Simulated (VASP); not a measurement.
# Ti2O: X-ray absorption with a core hole

Wanted: the near-edge structure of Ti2O. The cell has space group P-3m1. The start is a cell from a database of measured crystal structures.

Calculated with VASP 6.6.1; LDA, DFT+U (Ti d 4 eV), no spin polarisation; plane waves and PAW (Ti_sv, Ti_sv, O), in the first sound run; inputs show where later runs differ.

## (1) The starting structure

It takes space group P-3m1 (No. 164, trigonal). Conventional cell: a = 2.919 Å, b = 2.919 Å, c = 4.713 Å, α = 90.00°, β = 90.00°, γ = 120.00°. Ti has 3 O at 2.14 Å nearest. O has 6 Ti at 2.14 Å nearest. Farther neighbours and most contacts between anions are not listed.

## (2) Supercell without a hole

The cell without a hole gives, with ICORELEVEL = 1, the Kohn-Sham core levels of the initial state. It is a supercell, which puts a hole 5.5 Å from its nearest image.

Input file INCAR:

```
SYSTEM = Ti2O
PREC = Accurate
ENCUT = 400
EDIFF = 1E-05
NELM = 100
ISMEAR = 0
SIGMA = 0.05
LREAL = .FALSE.
ALGO = Normal
GGA = CA
NBANDS = 74
LDAU = .TRUE.
LDAUTYPE = 2
LDAUL = 2 2 -1
LDAUU = 4 4 0
LDAUJ = 0 0 0
LDAUPRINT = 1
LASPH = .TRUE.
LMAXMIX = 4
LWAVE = .FALSE.
LCHARG = .FALSE.
KPAR = 4
NCORE = 2
ICORELEVEL = 1
```

Input file POSCAR:

```
Ti2O
1.0
   -2.9194000000      0.0000000000     -4.7130000000
    2.9194000000      0.0000000000     -4.7130000000
    2.9194000000     -5.0565491276      0.0000000000
Ti Ti O
1 7 4
Direct
    0.9727033334      0.3060366666      0.1666666667
    0.4727033334      0.8060366666      0.1666666667
    0.9727033334      0.3060366667      0.6666666667
    0.4727033334      0.8060366667      0.6666666667
    0.0272966667      0.6939633333      0.3333333334
    0.5272966667      0.1939633333      0.3333333334
    0.0272966667      0.6939633333      0.8333333334
    0.5272966667      0.1939633333      0.8333333334
    0.5000000000      0.5000000000      0.5000000000
    0.0000000000      0.0000000000      0.5000000000
    0.5000000000      0.5000000000      0.0000000000
    0.0000000000      0.0000000000      0.0000000000
```

Input file KPOINTS:

```
Automatic mesh
0
Gamma
4 4 3
0 0 0
```

Potentials, in the order of the species: Ti_sv, Ti_sv and O (PBE family, release 64).

Command:

```bash
> mpirun -np 8 vasp_std
```

Output:

```text
[banner, memory and clock lines left out]
running    8 mpi-ranks, on    1 nodes
 distrk:  each k-point on    2 cores,    4 groups
 distr:  one band on    2 cores,    1 groups

 POSCAR found type information on POSCAR TiTiO
 POSCAR found :  3 types and      12 ions
|                                                                             |
|               ----> ADVICE to this user running VASP <----                  |
|                                                                             |
|     You enforced a specific xc type in the INCAR file but a different       |
|     [... a line on the potential file left out ...]
|     I HOPE YOU KNOW WHAT YOU ARE DOING!                                     |
|                                                                             |

 LDA part: xc-table for (Slater(with rela. corr.)+CA(PZ))
 , standard interpolation
|                                                                             |
|           W    W    AA    RRRRR   N    N  II  N    N   GGGG   !!!           |
|           W    W   A  A   R    R  NN   N  II  NN   N  G    G  !!!           |
|           W    W  A    A  R    R  N N  N  II  N N  N  G       !!!           |
|           W WW W  AAAAAA  RRRRR   N  N N  II  N  N N  G  GGG   !            |
|           WW  WW  A    A  R   R   N   NN  II  N   NN  G    G                |
|           W    W  A    A  R    R  N    N  II  N    N   GGGG   !!!           |
|                                                                             |
|     Your reciprocal lattice and k-lattice belong to different lattice       |
|     classes:                                                                |
|                                                                             |
|        The reciprocal lattice is body-centered orthorhombic,                |
|        whereas your k-lattice is base-centered monoclinic.                  |
|                                                                             |
|     Results are often still useful ...                                      |
|                                                                             |

 POSCAR, INCAR and KPOINTS ok, starting setup
 FFT: planning ... GRIDC
 FFT: planning ... GRID_SOFT
 FFT: planning ... GRID
 WAVECAR not read
 entering main loop
       N       E                     dE             d eps       ncg     rms          rms(c)
DAV:   1     0.174056035157E+04    0.17406E+04   -0.48856E+04  3848   0.177E+03
DAV:   2     0.203465575458E+03   -0.15371E+04   -0.14910E+04  3848   0.587E+02
DAV:   3    -0.786677830344E+02   -0.28213E+03   -0.27514E+03  5316   0.221E+02
DAV:   4    -0.108273118121E+03   -0.29605E+02   -0.29351E+02  5560   0.680E+01
DAV:   5    -0.110198078111E+03   -0.19250E+01   -0.19194E+01  6136   0.149E+01    0.367E+01
DAV:   6    -0.903767344398E+02    0.19821E+02   -0.91053E+01  5180   0.569E+01    0.115E+01
DAV:   7    -0.900416064469E+02    0.33513E+00   -0.13792E+01  5152   0.135E+01    0.647E+00
DAV:   8    -0.900168551738E+02    0.24751E-01   -0.88838E-01  5144   0.463E+00    0.306E+00
DAV:   9    -0.900360956924E+02   -0.19241E-01   -0.25589E-01  5624   0.313E+00    0.114E+00
DAV:  10    -0.900337123585E+02    0.23833E-02   -0.91943E-02  6128   0.237E+00    0.631E-01
DAV:  11    -0.900345825841E+02   -0.87023E-03   -0.31425E-02  5336   0.129E+00    0.147E-01
DAV:  12    -0.900347487717E+02   -0.16619E-03   -0.47432E-03  5736   0.587E-01    0.102E-01
DAV:  13    -0.900347143808E+02    0.34391E-04   -0.15006E-03  5536   0.348E-01    0.752E-02
DAV:  14    -0.900346536679E+02    0.60713E-04   -0.42147E-04  5600   0.115E-01    0.355E-02
DAV:  15    -0.900346516851E+02    0.19829E-05   -0.63918E-05  4152   0.653E-02
   1 F= -.90034652E+02 E0= -.90032650E+02  d E =-.400302E-02
```

Wall time 31 s (8 MPI ranks of AMD EPYC 7R43, shared host); peak memory 1.4 GiB.

Lines that name or quote the potential files are left out of all logs, and their timing lines are given in words.

From OUTCAR (step 2):

```text
ion  position               nearest neighbor table
   1  0.973  0.306  0.167-  10 2.14  12 2.14  11 2.14   7 2.68   6 2.68   5 2.68   4 2.92   3 2.92
                             2 2.92   2 2.92   4 2.92   3 2.92
   2  0.473  0.806  0.167-   9 2.14  11 2.14  12 2.14   8 2.68   5 2.68   6 2.68   3 2.92   4 2.92
                             1 2.92   1 2.92   3 2.92   4 2.92
   3  0.973  0.306  0.667-  12 2.14   9 2.14  10 2.14   5 2.68   7 2.68   8 2.68   1 2.92   2 2.92
                             4 2.92   4 2.92   2 2.92   1 2.92
   4  0.473  0.806  0.667-  11 2.14  10 2.14   9 2.14   6 2.68   8 2.68   7 2.68   2 2.92   1 2.92
                             3 2.92   3 2.92   1 2.92   2 2.92
   5  0.027  0.694  0.333-   9 2.14  10 2.14  12 2.14   3 2.68   2 2.68   1 2.68   7 2.92   8 2.92
                             7 2.92   8 2.92   6 2.92   6 2.92
   6  0.527  0.194  0.333-  10 2.14   9 2.14  11 2.14   4 2.68   1 2.68   2 2.68   8 2.92   7 2.92
                             8 2.92   7 2.92   5 2.92   5 2.92
   7  0.027  0.694  0.833-  11 2.14  12 2.14  10 2.14   3 2.68   4 2.68   1 2.68   5 2.92   6 2.92
                             5 2.92   6 2.92   8 2.92   8 2.92
   8  0.527  0.194  0.833-  12 2.14  11 2.14   9 2.14   4 2.68   3 2.68   2 2.68   6 2.92   5 2.92
                             6 2.92   5 2.92   7 2.92   7 2.92
   9  0.500  0.500  0.500-   2 2.14   5 2.14   6 2.14   8 2.14   3 2.14   4 2.14
  10  0.000  0.000  0.500-   1 2.14   6 2.14   5 2.14   7 2.14   4 2.14   3 2.14
  11  0.500  0.500  0.000-   7 2.14   2 2.14   8 2.14   4 2.14   6 2.14   1 2.14
  12  0.000  0.000  0.000-   8 2.14   7 2.14   1 2.14   3 2.14   5 2.14   2 2.14

  LATTYP: Found a face centered orthorhombic cell.
 ALAT       =     5.8388000000
 B/A-ratio  =     1.6143728163
 C/A-ratio  =     1.7320508076

 Subroutine GETGRP returns: Found  2 space group operations
 (whereof  1 operations were pure point group operations)

The static configuration has the point symmetry C_1 .
 The point group associated with its full space group is C_1h.

 Found     26 irreducible k-points:

   k-points           NKPTS =     26   k-points in BZ     NKDIM =     26   number of bands    NBANDS=     74

   dimension x,y,z NGX =    36 NGY =   36 NGZ =   40
   dimension x,y,z NGXF=    72 NGYF=   72 NGZF=   80

   ENCUT  =  400.0 eV  29.40 Ry    5.42 a.u.   9.04  9.04  9.52*2*pi/ulx,y,z

   NELECT =     120.0000    total number of electrons

 k-points in reciprocal lattice and weights: Automatic mesh
   0.00000000  0.00000000  0.00000000       0.021
   0.25000000  0.00000000  0.00000000       0.042
   0.50000000  0.00000000  0.00000000       0.021
   0.00000000  0.25000000  0.00000000       0.042
   0.25000000  0.25000000  0.00000000       0.042
   0.50000000  0.25000000  0.00000000       0.042
  -0.25000000  0.25000000  0.00000000       0.042
   0.00000000  0.50000000  0.00000000       0.021
   0.25000000  0.50000000  0.00000000       0.042
[...]
0.50000000 -0.25000000  0.33333333       0.042
  -0.25000000 -0.25000000  0.33333333       0.042

atom =   1  type =  1  l = 2

 onsite density matrix

spin component  1

  0.1969  0.0000  0.0000  0.0163  0.0000
  0.0000  0.1609  0.0011  0.0000  0.0167
  0.0000  0.0011  0.2244  0.0000  0.0003
  0.0163  0.0000  0.0000  0.1602  0.0000
  0.0000  0.0167  0.0003  0.0000  0.1946

spin component  2

 occupancies and eigenvectors

  o =  0.1540  v =  0.0000 -0.9245  0.0128  0.0000  0.3810  0.0000  0.0000  0.0000  0.0000  0.0000      0.0000  0.0000  0.0000  0.0000  0.0000  0.0000  0.0000  0.0000  0.0000  0.0000
  o =  0.1540  v =  0.0000  0.0000  0.0000  0.0000  0.0000  0.0000 -0.9245  0.0128  0.0000  0.3810      0.0000  0.0000  0.0000  0.0000  0.0000  0.0000  0.0000  0.0000  0.0000  0.0000
  o =  0.1541  v =  0.0000  0.0000  0.0000  0.0000  0.0000 -0.3550  0.0000  0.0000  0.9349  0.0000      0.0000  0.0000  0.0000  0.0000  0.0000  0.0000  0.0000  0.0000  0.0000  0.0000
  o =  0.1541  v = -0.3550  0.0000  0.0000  0.9349  0.0000  0.0000  0.0000  0.0000  0.0000  0.0000      0.0000  0.0000  0.0000  0.0000  0.0000  0.0000  0.0000  0.0000  0.0000  0.0000
  o =  0.2015  v =  0.0000  0.3805 -0.0307  0.0000  0.9243  0.0000  0.0000  0.0000  0.0000  0.0000      0.0000  0.0000  0.0000  0.0000  0.0000  0.0000  0.0000  0.0000  0.0000  0.0000
  o =  0.2015  v =  0.0000  0.0000  0.0000  0.0000  0.0000  0.0000  0.3805 -0.0307  0.0000  0.9243      0.0000  0.0000  0.0000  0.0000  0.0000  0.0000  0.0000  0.0000  0.0000  0.0000
  o =  0.2030  v = -0.9349  0.0000  0.0000 -0.3550  0.0000  0.0000  0.0000  0.0000  0.0000  0.0000      0.0000  0.0000  0.0000  0.0000  0.0000  0.0000  0.0000  0.0000  0.0000  0.0000
  o =  0.2030  v =  0.0000  0.0000  0.0000  0.0000  0.0000 -0.9349  0.0000  0.0000 -0.3550  0.0000      0.0000  0.0000  0.0000  0.0000  0.0000  0.0000  0.0000  0.0000  0.0000  0.0000
  o =  0.2245  v =  0.0000 -0.0236 -0.9994  0.0000 -0.0235  0.0000  0.0000  0.0000  0.0000  0.0000      0.0000  0.0000  0.0000  0.0000  0.0000  0.0000  0.0000  0.0000  0.0000  0.0000
  o =  0.2245  v =  0.0000  0.0000  0.0000  0.0000  0.0000  0.0000 -0.0236 -0.9994  0.0000 -0.0235      0.0000  0.0000  0.0000  0.0000  0.0000  0.0000  0.0000  0.0000  0.0000  0.0000

atom =   2  type =  2  l = 2

 onsite density matrix

spin component  1

  0.1969  0.0000  0.0000  0.0162  0.0000
  0.0000  0.1610  0.0011  0.0000  0.0167
  0.0000  0.0011  0.2245  0.0000  0.0003
  0.0162  0.0000  0.0000  0.1602  0.0000
  0.0000  0.0167  0.0003  0.0000  0.1946

spin component  2

 occupancies and eigenvectors

  o =  0.1541  v =  0.0000 -0.9246  0.0129  0.0000  0.3808  0.0000  0.0000  0.0000  0.0000  0.0000      0.0000  0.0000  0.0000  0.0000  0.0000  0.0000  0.0000  0.0000  0.0000  0.0000
  o =  0.1541  v =  0.0000  0.0000  0.0000  0.0000  0.0000  0.0000 -0.9246  0.0129  0.0000  0.3808      0.0000  0.0000  0.0000  0.0000  0.0000  0.0000  0.0000  0.0000  0.0000  0.0000
  o =  0.1541  v =  0.0000  0.0000  0.0000  0.0000  0.0000 -0.3548  0.0000  0.0000  0.9349  0.0000      0.0000  0.0000  0.0000  0.0000  0.0000  0.0000  0.0000  0.0000  0.0000  0.0000
  o =  0.1541  v = -0.3548  0.0000  0.0000  0.9349  0.0000  0.0000  0.0000  0.0000  0.0000  0.0000      0.0000  0.0000  0.0000  0.0000  0.0000  0.0000  0.0000  0.0000  0.0000  0.0000
  o =  0.2015  v =  0.0000  0.3803 -0.0301  0.0000  0.9244  0.0000  0.0000  0.0000  0.0000  0.0000      0.0000  0.0000  0.0000  0.0000  0.0000  0.0000  0.0000  0.0000  0.0000  0.0000
  o =  0.2015  v =  0.0000  0.0000  0.0000  0.0000  0.0000  0.0000  0.3803 -0.0301  0.0000  0.9244      0.0000  0.0000  0.0000  0.0000  0.0000  0.0000  0.0000  0.0000  0.0000  0.0000
[...]
o =  0.2030  v =  0.0000  0.0000  0.0000  0.0000  0.0000 -0.9349  0.0000  0.0000 -0.3550  0.0000      0.0000  0.0000  0.0000  0.0000  0.0000  0.0000  0.0000  0.0000  0.0000  0.0000
  o =  0.2245  v =  0.0000 -0.0236 -0.9995  0.0000 -0.0232  0.0000  0.0000  0.0000  0.0000  0.0000      0.0000  0.0000  0.0000  0.0000  0.0000  0.0000  0.0000  0.0000  0.0000  0.0000
  o =  0.2245  v =  0.0000  0.0000  0.0000  0.0000  0.0000  0.0000 -0.0236 -0.9995  0.0000 -0.0232      0.0000  0.0000  0.0000  0.0000  0.0000  0.0000  0.0000  0.0000  0.0000  0.0000

atom =   8  type =  2  l = 2

 onsite density matrix

spin component  1

spin component  2

 occupancies and eigenvectors

  o =  0.1540  v =  0.0000 -0.9245  0.0129  0.0000  0.3810  0.0000  0.0000  0.0000  0.0000  0.0000      0.0000  0.0000  0.0000  0.0000  0.0000  0.0000  0.0000  0.0000  0.0000  0.0000
  o =  0.1540  v =  0.0000  0.0000  0.0000  0.0000  0.0000  0.0000 -0.9245  0.0129  0.0000  0.3810      0.0000  0.0000  0.0000  0.0000  0.0000  0.0000  0.0000  0.0000  0.0000  0.0000
  o =  0.1541  v =  0.0000  0.0000  0.0000  0.0000  0.0000 -0.3551  0.0000  0.0000  0.9348  0.0000      0.0000  0.0000  0.0000  0.0000  0.0000  0.0000  0.0000  0.0000  0.0000  0.0000
  o =  0.1541  v = -0.3551  0.0000  0.0000  0.9348  0.0000  0.0000  0.0000  0.0000  0.0000  0.0000      0.0000  0.0000  0.0000  0.0000  0.0000  0.0000  0.0000  0.0000  0.0000  0.0000
  o =  0.2015  v =  0.0000  0.3805 -0.0306  0.0000  0.9243  0.0000  0.0000  0.0000  0.0000  0.0000      0.0000  0.0000  0.0000  0.0000  0.0000  0.0000  0.0000  0.0000  0.0000  0.0000
  o =  0.2015  v =  0.0000  0.0000  0.0000  0.0000  0.0000  0.0000  0.3805 -0.0306  0.0000  0.9243      0.0000  0.0000  0.0000  0.0000  0.0000  0.0000  0.0000  0.0000  0.0000  0.0000
  o =  0.2030  v = -0.9348  0.0000  0.0000 -0.3551  0.0000  0.0000  0.0000  0.0000  0.0000  0.0000      0.0000  0.0000  0.0000  0.0000  0.0000  0.0000  0.0000  0.0000  0.0000  0.0000
  o =  0.2030  v =  0.0000  0.0000  0.0000  0.0000  0.0000 -0.9348  0.0000  0.0000 -0.3551  0.0000      0.0000  0.0000  0.0000  0.0000  0.0000  0.0000  0.0000  0.0000  0.0000  0.0000
  o =  0.2245  v =  0.0000 -0.0235 -0.9994  0.0000 -0.0234  0.0000  0.0000  0.0000  0.0000  0.0000      0.0000  0.0000  0.0000  0.0000  0.0000  0.0000  0.0000  0.0000  0.0000  0.0000
  o =  0.2245  v =  0.0000  0.0000  0.0000  0.0000  0.0000  0.0000 -0.0235 -0.9994  0.0000 -0.0234      0.0000  0.0000  0.0000  0.0000  0.0000  0.0000  0.0000  0.0000  0.0000  0.0000

 the core state eigenenergies are
   1-  1s  -4853.4192  2s   -522.0153  2p   -429.3038
   2-  1s  -4853.4214  2s   -522.0164  2p   -429.3051
   3-  1s  -4853.4192  2s   -522.0150  2p   -429.3035
   4-  1s  -4853.4192  2s   -522.0149  2p   -429.3035
   5-  1s  -4853.4212  2s   -522.0172  2p   -429.3057
   6-  1s  -4853.4212  2s   -522.0172  2p   -429.3057
   7-  1s  -4853.4235  2s   -522.0187  2p   -429.3073
   8-  1s  -4853.4197  2s   -522.0157  2p   -429.3042
   9-  1s   -498.0858
  10-  1s   -498.0858
  11-  1s   -498.0859
  12-  1s   -498.0859

 E-fermi :  10.8316

 k-point     1 :       0.0000    0.0000    0.0000
  band No.  band energies     occupation
    ...
     57      10.0237      2.00000
     58      10.0237      2.00000
     59      10.1732      2.00000
     60      10.2773      2.00000
     61      10.2773      2.00000
     62      11.0197      0.00000
     63      11.2384      0.00000
     64      11.2411      0.00000
     65      11.7129      0.00000
     66      11.7129      0.00000
    ...

 k-point     2 :       0.2500    0.0000    0.0000
  band No.  band energies     occupation
    ...
     56       9.5495      2.00000
     57       9.7656      2.00000
     58       9.7737      2.00000
     59      10.1464      2.00000
     60      10.4318      2.00000
     61      11.0838      0.00000
     62      11.2002      0.00000
     63      11.3687      0.00000
     64      11.3734      0.00000
     65      11.5591      0.00000
    ...

 k-point     3 :       0.5000    0.0000    0.0000
  band No.  band energies     occupation
    ...
     56       9.3053      2.00000
     57       9.6405      2.00000
     58       9.6405      2.00000
     59      10.5882      2.00000
     60      10.5883      2.00000
     61      10.8632      0.37117
     62      10.8634      0.36833
     63      11.4444      0.00000
     64      11.4446      0.00000
     65      11.8136      0.00000
    ...

 k-point     4 :       0.0000    0.2500    0.0000
  band No.  band energies     occupation
    ...
     56       9.4853      2.00000
     57       9.8054      2.00000
     58       9.8465      2.00000
     59       9.8743      2.00000
     60      10.8074      1.50631
     61      10.9520      0.00067
     62      11.2887      0.00000
     63      11.4161      0.00000
     64      11.4320      0.00000
     65      12.0078      0.00000
    ...

 k-point     5 :       0.2500    0.2500    0.0000
  band No.  band energies     occupation
    ...
     55       9.2983      2.00000
     56       9.6101      2.00000
     57       9.8793      2.00000
     58       9.8802      2.00000
     59       9.8802      2.00000
     60      11.1088      0.00000
     61      11.1155      0.00000
     62      11.3166      0.00000
     63      11.3176      0.00000
     64      11.3176      0.00000
    ...

 k-point     6 :       0.5000    0.2500    0.0000
  band No.  band energies     occupation
    ...
     57       9.8064      2.00000
     58       9.8475      2.00000
     59       9.9554      2.00000
     60      10.6543      2.00000
     61      10.8044      1.55836
     62      11.2061      0.00000
     63      11.6379      0.00000
     64      11.8090      0.00000
     65      11.9293      0.00000
     66      11.9981      0.00000
    ...

  Total        3.6292301      3.0264916      8.9147456      0.0000000      0.0101610      0.0000000
  in kB       41.7878297     34.8477531    102.6465283      0.0000000      0.1169961      0.0000000
  external PRESSURE =      59.7607037 kB  Pullay stress =       0.0000000 kB

  energy-cutoff  :      400.00
  volume of cell :      139.15
      direct lattice vectors                 reciprocal lattice vectors
    -2.919400000  0.000000000 -4.713000000    -0.171268069 -0.098881666 -0.106089540
     2.919400000  0.000000000 -4.713000000     0.171268069  0.098881666 -0.106089540
     2.919400000 -5.056549128  0.000000000     0.000000000 -0.197763331  0.000000000

 POSITION                                       TOTAL-FORCE (eV/Angst)
 -----------------------------------------------------------------------------------
     -1.45970     -0.84276     -6.02670        -0.000000      0.029941      1.419126
      1.45970     -0.84276     -6.02670         0.000000      0.029581      1.420704
      0.00000     -3.37103     -6.02670         0.000298      0.030044      1.420326
      2.91940     -3.37103     -6.02670        -0.000298      0.030044      1.420326
      2.91940     -1.68552     -3.39930         0.000074     -0.029666     -1.420928
     -0.00000     -1.68552     -3.39930        -0.000074     -0.029666     -1.420928
      4.37910     -4.21379     -3.39930        -0.000000     -0.030073     -1.420879
      1.45970     -4.21379     -3.39930         0.000000     -0.030194     -1.421665
      1.45970     -2.52827     -4.71300         0.000000      0.000304      0.000866
      1.45970     -2.52827      0.00000         0.000000     -0.000036      0.001248
      0.00000      0.00000     -4.71300         0.000303     -0.000140      0.000902
      0.00000      0.00000      0.00000        -0.000303     -0.000140      0.000902
 -----------------------------------------------------------------------------------
    total drift:                               -0.000004      0.000071     -0.000086

  FREE ENERGIE OF THE ION-ELECTRON SYSTEM (eV)
  ---------------------------------------------------
  free  energy   TOTEN  =       -90.0346516851 eV

  energy  without entropy=      -90.0306486695  energy(sigma->0) =      -90.03265018
```

This run has no spin polarisation, although Ti can carry a moment. The k-mesh is coarse for a metal. These are scalar-relativistic Kohn-Sham levels of the ground state, with no core hole, so they are not binding energies. The PAW data sets were made with PBE, though LDA sets exist; this is a small mismatch.

Numbers from this step:

| Property | Result |
| --- | --- |
| free energy (TOTEN) | -90.0347 eV |
| energy at zero smearing | -90.0327 eV |
| Fermi energy | 10.83 eV |
| pressure | 5.976 GPa |

The two shallowest core shells, for the first atom of each element alone. Core levels, by row:

| atom | shell | level below the Fermi level (eV) |
| --- | --- | --- |
| Ti1 | 2s | 532.8 |
| Ti1 | 2p | 440.1 |
| Ti2 | 2s | 532.8 |
| Ti2 | 2p | 440.1 |
| O9 | 1s | 508.9 |

(Part 1 of 3 ends here.)

[Lines on the potential files, build, host, timing and source positions are cut from VASP's logs without a mark.]

[Logs are printed without paths, hosts, clocks, repeated set-up lines and the standing remarks that a program may print on its own settings, such as how far it seeks lower states.]

[Hosts, paths, dates, database ids (printed as entryN), source tags and the programs' standing remarks are cut or masked in the printed files.]
